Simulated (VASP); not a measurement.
# Ca3P2 (Pm-3m) in VASP: single point with PBEsol

Aim: the single point of Ca3P2 with PBEsol.

Everything below comes from runs of VASP 6.6.1. Logs are shortened: lines on timing, memory, paths and dates and some standing lists are left out, and cuts for length are marked.

### 1 The structure

The structure is cubic, space group Pm-3m (No. 221). The conventional cell has a = 5.310 Å, b = 5.310 Å, c = 5.310 Å, α = 90.00°, β = 90.00°, γ = 90.00°. Around Ca (site symmetry 4/mmm) lie 2 P at 2.65 Å. P (site symmetry m-3m) has 12 Ca at 3.75 Å as nearest neighbours. Around P (site symmetry m-3m) lie 6 Ca at 2.65 Å.

The cell comes from a database or a generator and needn't be the stable form of this composition.

### 2 Single point, PBEsol

File INCAR:

```
SYSTEM = Ca3P2
ALGO = Normal ; EDIFF = 1E-6
ENCUT = 520 ; GGA = PS
ISIF = 2 ; ISMEAR = 0
LASPH = .True. ; LCHARG = .False.
LREAL = .False. ; LWAVE = .False.
NBANDS = 28 ; NELM = 100
PREC = Accurate ; SIGMA = 0.03
```

File KPOINTS:

```
k-points
0
Gamma
  6 6 6
  0 0 0
```

File POSCAR:

```
Ca3P2
1.0
    5.3100000000      0.0000000000      0.0000000000
    0.0000000000      5.3100000000      0.0000000000
    0.0000000000      0.0000000000      5.3100000000
Ca P
3 2
Direct
    0.0000000000      0.5000000000      0.5000000000
    0.5000000000      0.0000000000      0.5000000000
    0.5000000000      0.5000000000      0.0000000000
    0.0000000000      0.0000000000      0.0000000000
    0.5000000000      0.5000000000      0.5000000000
```

Potentials or basis: VASP PAW PBE potentials, release 64 (Ca_sv, P).

Run with:

```console
> cat potpaw_PBE.64/Ca_sv/POTCAR potpaw_PBE.64/P/POTCAR > POTCAR
> mpirun -np 1 vasp_std > vasp.out
```

OUTCAR:

```text
SYSTEM = Ca3P2
   EDIFF = 1E-6
   ENCUT = 520
   GGA = PS
   ISIF = 2
   ISMEAR = 0
   LASPH = .True.
   LREAL = .False.
   NELM = 100
   PREC = Accurate

 ion  position               nearest neighbor table
   1  0.000  0.500  0.500-   5 2.65   5 2.65
   2  0.500  0.000  0.500-   5 2.65   5 2.65
   3  0.500  0.500  0.000-   5 2.65   5 2.65
   4  0.000  0.000  0.000-
   5  0.500  0.500  0.500-   1 2.65   2 2.65   3 2.65   3 2.65   2 2.65   1 2.65

  LATTYP: Found a simple cubic cell.
 ALAT       =     5.3100000000

  Lattice vectors:

 A1 = (   5.3100000000,   0.0000000000,   0.0000000000)
 A2 = (   0.0000000000,   5.3100000000,   0.0000000000)
 A3 = (   0.0000000000,   0.0000000000,   5.3100000000)

Analysis of symmetry for initial positions (statically):
=====================================================================
 Subroutine PRICEL returns:
 Original cell was already a primitive cell.

 Routine SETGRP: Setting up the symmetry group for a
 simple cubic supercell.

 Subroutine GETGRP returns: Found 48 space group operations
 (whereof 48 operations were pure point group operations)
 out of a pool of 48 trial point group operations.

The static configuration has the point symmetry O_h .

Analysis of symmetry for dynamics (positions and initial velocities):
=====================================================================
 Subroutine PRICEL returns:
 Original cell was already a primitive cell.

 Routine SETGRP: Setting up the symmetry group for a
 simple cubic supercell.

 Subroutine GETGRP returns: Found 48 space group operations
 (whereof 48 operations were pure point group operations)
 out of a pool of 48 trial point group operations.

The dynamic configuration has the point symmetry O_h .

 Subroutine INISYM returns: Found 48 space group operations
 (whereof 48 operations are pure point group operations),
 and found     1 'primitive' translations

----------------------------------------------------------------------------------------

                                     Primitive cell

  volume of cell :     149.7213

  direct lattice vectors                    reciprocal lattice vectors
     5.310000000  0.000000000  0.000000000     0.188323917  0.000000000  0.000000000
     0.000000000  5.310000000  0.000000000     0.000000000  0.188323917  0.000000000
     0.000000000  0.000000000  5.310000000     0.000000000  0.000000000  0.188323917

  length of vectors
     5.310000000  5.310000000  5.310000000     0.188323917  0.188323917  0.188323917

  position of ions in fractional coordinates (direct lattice)
     0.000000000  0.500000000  0.500000000
     0.500000000  0.000000000  0.500000000
     0.500000000  0.500000000  0.000000000
     0.000000000  0.000000000  0.000000000
     0.500000000  0.500000000  0.500000000

  ion indices of the primitive-cell ions
   primitive index   ion index
                 1           1
                 2           2
                 3           3
                 4           4
                 5           5

----------------------------------------------------------------------------------------

 KPOINTS: k-points

Automatic generation of k-mesh.
 Grid dimensions read from file:
 generate k-points for:    6    6    6

 Generating k-lattice:

  Cartesian coordinates                     Fractional coordinates (reciprocal lattice)
     0.031387320  0.000000000  0.000000000     0.166666667  0.000000000  0.000000000
     0.000000000  0.031387320  0.000000000     0.000000000  0.166666667  0.000000000
     0.000000000  0.000000000  0.031387320     0.000000000  0.000000000  0.166666667

  Length of vectors
     0.031387320  0.031387320  0.031387320

  Shift w.r.t. Gamma in fractional coordinates (k-lattice)
     0.000000000  0.000000000  0.000000000

 Subroutine IBZKPT returns following result:
 ===========================================

 Found     20 irreducible k-points:

 Following reciprocal coordinates:
            Coordinates               Weight
  0.000000  0.000000  0.000000      1.000000
  0.166667  0.000000  0.000000      6.000000
  0.333333  0.000000  0.000000      6.000000
  0.500000  0.000000  0.000000      3.000000
  0.166667  0.166667  0.000000     12.000000
  0.333333  0.166667  0.000000     24.000000
[... 12 lines left out ...]
  0.500000  0.500000  0.333333      6.000000
  0.500000  0.500000  0.500000      1.000000
   k-points           NKPTS =     20   k-points in BZ     NKDIM =     20   number of bands    NBANDS=     28
   number of dos      NEDOS =    301   number of ions     NIONS =      5
   total plane-waves  NPLWV =  64000
   dimension x,y,z NGX =    40 NGY =   40 NGZ =   40
   dimension x,y,z NGXF=    80 NGYF=   80 NGZF=   80
   ions per type =               3   2
   NGX,Y,Z   is equivalent  to a cutoff of  12.52, 12.52, 12.52 a.u.
   NGXF,Y,Z  is equivalent  to a cutoff of  25.05, 25.05, 25.05 a.u.
 SYSTEM =  Ca3P2
   PREC   = accura    normal or accurate (medium, high low for compatibility)
   ISTART =      0    job   : 0-new  1-cont  2-samecut
   ICHARG =      2    charge: 1-file 2-atom 10-const
   ISPIN  =      1    spin polarized calculation?
   LNONCOLLINEAR =      F non collinear calculations
   LSORBIT =      F    spin-orbit coupling
   LASPH  =      T    aspherical Exc in radial PAW
   ENCUT  =  520.0 eV  38.22 Ry    6.18 a.u.   9.87  9.87  9.87*2*pi/ulx,y,z
   NELM   =    100;   NELMIN=  2; NELMDL= -5     # of ELM steps
   EDIFF  = 0.1E-05   stopping-criterion for ELM
   LREAL  =      F    real-space projection
   EDIFFG = 0.1E-04   stopping-criterion for IOM
   NSW    =      0    number of steps for IOM
   IBRION =     -1    ionic relax: 0-MD 1-quasi-New 2-CG
   NFREE  =      0    steps in history (QN), initial steepest desc. (CG)
   ISIF   =      2    stress and relaxation
   ISYM   =      2    0-nonsym 1-usesym 2-fastsym
   POTIM  = 0.5000    time-step for ionic-motion
   TEBEG  =    0.0;   TEEND  =   0.0 temperature during run
   PSTRESS=    0.0 pullay stress
   NELECT =      40.0000    total number of electrons
   NUPDOWN=      -1.0000    fix difference up-down
   EMIN   =  10.00;   EMAX   =-10.00  energy-range for DOS
   EFERMI =   0.00;   METHOD = LEGACY
   ISMEAR =     0;   SIGMA  =   0.03  broadening in eV -4-tet -1-fermi 0-gaus
   EFERMI_NEDOS =   21; number of points for ismear=-14 and -15
   IALGO  =     38    algorithm
   IMIX   =      4    mixing-type and parameters
     AMIX     =   0.40;   BMIX     =  1.00
     AMIX_MAG =   1.60;   BMIX_MAG =  1.00
  volume/ion in A,a.u.               =      29.94       202.07
  Fermi-wavevector in a.u.,A,eV,Ry     =   1.054388  1.992504 15.126050  1.111733
  Thomas-Fermi vector in A             =   2.189546
   LORBIT       =      0    0 simple, 1 ext, 2 COOP (PROOUT), +10 PAW based schemes
   GGA     = PS    functional components
   LHFCALC =     F    Hartree Fock is set to
   AEXX    =    0.0000 exact exchange contribution
   IVDW    =     0    specifies the selected vdW correction
   LEPSILON=     F    determine dielectric tensor
   LRPA    =     F    only Hartree local field effects (RPA)
 non-spin polarized calculation
 Gauss-broadening in eV      SIGMA  =   0.03
  energy-cutoff  :      520.00
  volume of cell :      149.72
 maximum number of plane-waves:      4068
 NGX is ok and might be reduce to    40
   NGX = 19   NGY = 19   NGZ = 19

 number of electron      39.9999980 magnetization

 Free energy of the ion-electron system (eV)
  ---------------------------------------------------
  ext. energy  EPLUGINS =         0.00000000
  ---------------------------------------------------
  free energy    TOTEN  =       -21.56111615 eV

  energy without entropy =      -21.56111615  energy(sigma->0) =      -21.56111615

 E-fermi :   2.7341     XC(G=0):  -8.5292

 val. band max:        2.5758279355   @ k =   0.0000   0.0000   0.0000
 cond. band min:       2.8600212589   @ k =   0.0000   0.0000   0.0000
 fundamental gap:      0.2841933235
 Fermi energy:         2.7341468752

 k-point     1 :       0.0000    0.0000    0.0000
  band No.  band energies     occupation
      1     -38.3234      2.00000
      2     -38.2960      2.00000
      3     -38.2960      2.00000
      4     -19.5127      2.00000
      5     -19.5127      2.00000
      6     -19.5127      2.00000
[... 20 lines left out ...]
     27       6.1674      0.00000
     28       6.1675      0.00000

 k-point     2 :       0.1667    0.0000    0.0000
  band No.  band energies     occupation
      1     -38.3218      2.00000
      2     -38.2976      2.00000
      3     -38.2960      2.00000
      4     -19.5065      2.00000
      5     -19.5065      2.00000
      6     -19.5042      2.00000
[... 20 lines left out ...]
     27       6.1778      0.00000
     28       6.4222      0.00000

 k-point     3 :       0.3333    0.0000    0.0000
  band No.  band energies     occupation
      1     -38.3176      2.00000
      2     -38.3017      2.00000
      3     -38.2960      2.00000
      4     -19.4915      2.00000
      5     -19.4915      2.00000
      6     -19.4803      2.00000
[... 20 lines left out ...]
     27       5.9274      0.00000
     28       6.1854      0.00000

 k-point     4 :       0.5000    0.0000    0.0000
  band No.  band energies     occupation
      1     -38.3142      2.00000
      2     -38.3049      2.00000
      3     -38.2960      2.00000
      4     -19.4813      2.00000
      5     -19.4813      2.00000
      6     -19.4566      2.00000
[... 20 lines left out ...]
     27       5.7807      0.00000
     28       6.1098      0.00000

 k-point     5 :       0.1667    0.1667    0.0000
  band No.  band energies     occupation
      1     -38.3202      2.00000
      2     -38.2982      2.00000
      3     -38.2968      2.00000
      4     -19.5128      2.00000
      5     -19.5002      2.00000
      6     -19.4867      2.00000
[... 20 lines left out ...]
     27       6.2186      0.00000
     28       6.2620      0.00000

 k-point     6 :       0.3333    0.1667    0.0000
  band No.  band energies     occupation
      1     -38.3162      2.00000
      2     -38.3018      2.00000
      3     -38.2971      2.00000
      4     -19.5051      2.00000
      5     -19.4847      2.00000
      6     -19.4670      2.00000
[... 339 lines left out ...]
      5     -19.4883      2.00000
      6     -19.4883      2.00000
[... 20 lines left out ...]
     27       5.9657      0.00000
     28       6.1078      0.00000

 k-point    18 :       0.5000    0.3333    0.3333
  band No.  band energies     occupation
      1     -38.3072      2.00000
      2     -38.3049      2.00000
      3     -38.3026      2.00000
      4     -19.5822      2.00000
      5     -19.4984      2.00000
      6     -19.4950      2.00000
[... 20 lines left out ...]
     27       5.8335      0.00000
     28       6.3336      0.00000

 k-point    19 :       0.5000    0.5000    0.3333
  band No.  band energies     occupation
      1     -38.3049      2.00000
      2     -38.3049      2.00000
      3     -38.3049      2.00000
      4     -19.5987      2.00000
      5     -19.5052      2.00000
      6     -19.4965      2.00000
[... 20 lines left out ...]
     27       5.6956      0.00000
     28       6.6220      0.00000

 k-point    20 :       0.5000    0.5000    0.5000
  band No.  band energies     occupation
      1     -38.3048      2.00000
      2     -38.3048      2.00000
      3     -38.3048      2.00000
      4     -19.6174      2.00000
      5     -19.5051      2.00000
      6     -19.5051      2.00000
[... 20 lines left out ...]
     27       5.5965      0.00000
     28       6.7788      0.00000

------------------------ aborting loop because EDIFF is reached ----------------------------------------

  FORCE on cell =-STRESS in cart. coord.  units (eV):
  Direction    XX          YY          ZZ          XY          YZ          ZX
  --------------------------------------------------------------------------------------
  -------------------------------------------------------------------------------------
  Total       -1.3052865     -1.3052865     -1.3052865      0.0000000      0.0000000      0.0000000
  in kB      -13.9679557    -13.9679557    -13.9679557      0.0000000      0.0000000      0.0000000
  external PRESSURE =     -13.9679557 kB  Pullay stress =       0.0000000 kB

 VOLUME and BASIS-vectors are now :
 -----------------------------------------------------------------------------
  energy-cutoff  :      520.00
  volume of cell :      149.72
      direct lattice vectors                 reciprocal lattice vectors
     5.310000000  0.000000000  0.000000000     0.188323917  0.000000000  0.000000000
     0.000000000  5.310000000  0.000000000     0.000000000  0.188323917  0.000000000
     0.000000000  0.000000000  5.310000000     0.000000000  0.000000000  0.188323917

 POSITION                                       TOTAL-FORCE (eV/Angst)
 -----------------------------------------------------------------------------------
      0.00000      2.65500      2.65500         0.000000      0.000000      0.000000
      2.65500      0.00000      2.65500         0.000000      0.000000      0.000000
      2.65500      2.65500      0.00000         0.000000      0.000000      0.000000
      0.00000      0.00000      0.00000         0.000000      0.000000      0.000000
      2.65500      2.65500      2.65500         0.000000      0.000000      0.000000
 -----------------------------------------------------------------------------------
    total drift:                                0.000000     -0.000000     -0.000000

  FREE ENERGIE OF THE ION-ELECTRON SYSTEM (eV)
  ---------------------------------------------------
  free  energy   TOTEN  =       -21.5611161499 eV

  energy  without entropy=      -21.5611161499  energy(sigma->0) =      -21.56111615
```

Wall time 59 s (1 thread of AMD EPYC 9R14 (Zen 4), shared host); peak memory 0.23 GiB.

What came out:

- Free energy: -21.5611 eV
- Pressure: -1.4 GPa
- Band gap on the k mesh: 0.28 eV, direct

Caveat: the PAW data sets were made with another functional, which shifts forces and pressure a little.
